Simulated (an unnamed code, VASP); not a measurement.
PbAu2: VASP beside the unnamed code

File INCAR:

```
SYSTEM = PbAu2
PREC = Accurate
ENCUT = 520
EDIFF = 1E-6
ISMEAR = 0
SIGMA = 0.1
LREAL = .FALSE.
LASPH = .TRUE.
NELM = 100
ALGO = Fast
ISIF = 2
LWAVE = .FALSE.
LCHARG = .FALSE.
GGA = PE
NBANDS = 25
```

File KPOINTS:

```
Automatic mesh
0
G
  8 8 8
  0 0 0
```

Contents of POSCAR:

```
PbAu2
1.0
   -1.7096671080      1.7096671080      4.1969103404
    1.7096671080     -1.7096671080      4.1969103404
    1.7096671080      1.7096671080     -4.1969103404
Pb Au
1 2
Direct
    0.0000000000      0.0000000000      0.0000000000
    0.6672318022      0.6672318022      0.0000000000
    0.3327681978      0.3327681978      0.0000000000
```

Input for the unnamed code:

```yaml
crystal:
  lattice:
    - [-1.709667108, 1.709667108, 4.1969103404]
    - [1.709667108, -1.709667108, 4.1969103404]
    - [1.709667108, 1.709667108, -4.1969103404]
  atoms:
    - { symbol: Pb, position: [0.0, 0.0, 0.0] }
    - { symbol: Au, position: [0.6672318022, 0.6672318022, 0.0] }
    - { symbol: Au, position: [0.3327681978, 0.3327681978, 0.0] }
basis:
  ecutwfc: 420
kpoints:
  mp_grid: { grid: [8, 8, 8] }
hamiltonian:
  xc: pbe
scf:
  occupations: { method: gaussian, width: 0.1 }
output:
  forces: true
  stress: true
  eigenvalues: true
```

Alike in both runs: task single point; functional PBE; k mesh 8 × 8 × 8; occupations gaussian, width 0.1 eV; no spin polarisation.

|  | VASP | unnamed code |
| --- | --- | --- |
| version | VASP 6.6.1 | unnamed code |
| potentials or method | VASP PAW PBE potentials, release 64 (Pb_d, Au) | scalar-relativistic, plane waves, PAW |
| plane-wave cutoff (eV) | 520 | 420 |
| valence electrons in the cell | 36 | 52 |

The unnamed code gave:

```
gap on the k mesh at the Fermi level (eV) : none
rms of the force components (eV/Å)        : 0.192
```

Question: Which values does VASP return?

Answer: gap on the k mesh at the Fermi level (eV): none; rms of the force components (eV/Å): 0.193.

Atom by atom the forces differ by 0.002 eV/Å (rms over components). A gap of «none» marks a metal or a gap that the smearing closes. With one functional, cell and mesh, what is left measures potentials, basis and numerics. The two sets of potentials don't hold the same shells in valence.

 Spin-orbit coupling is left out, which matters for the levels of Au, Pb.

How long it took:

|  | VASP | unnamed code |
| --- | --- | --- |
| wall time | not given | 5 s |
| run on | 1 core | 1 thread |
| processor | Intel Xeon Platinum 8259CL (Skylake/Cascade Lake) | not recorded |
| launch command | `mpirun -np 1 vasp_std > vasp.out` | `dft run input.yaml --threads 1 --pin off --max-ram 1331MiB --backend cpu --events-out ev --progress --plain --runs-dir out` |

Each run was timed once on a host shared with other jobs, which can slow it. A time includes anything else that the run computed. The unnamed code was a development build.
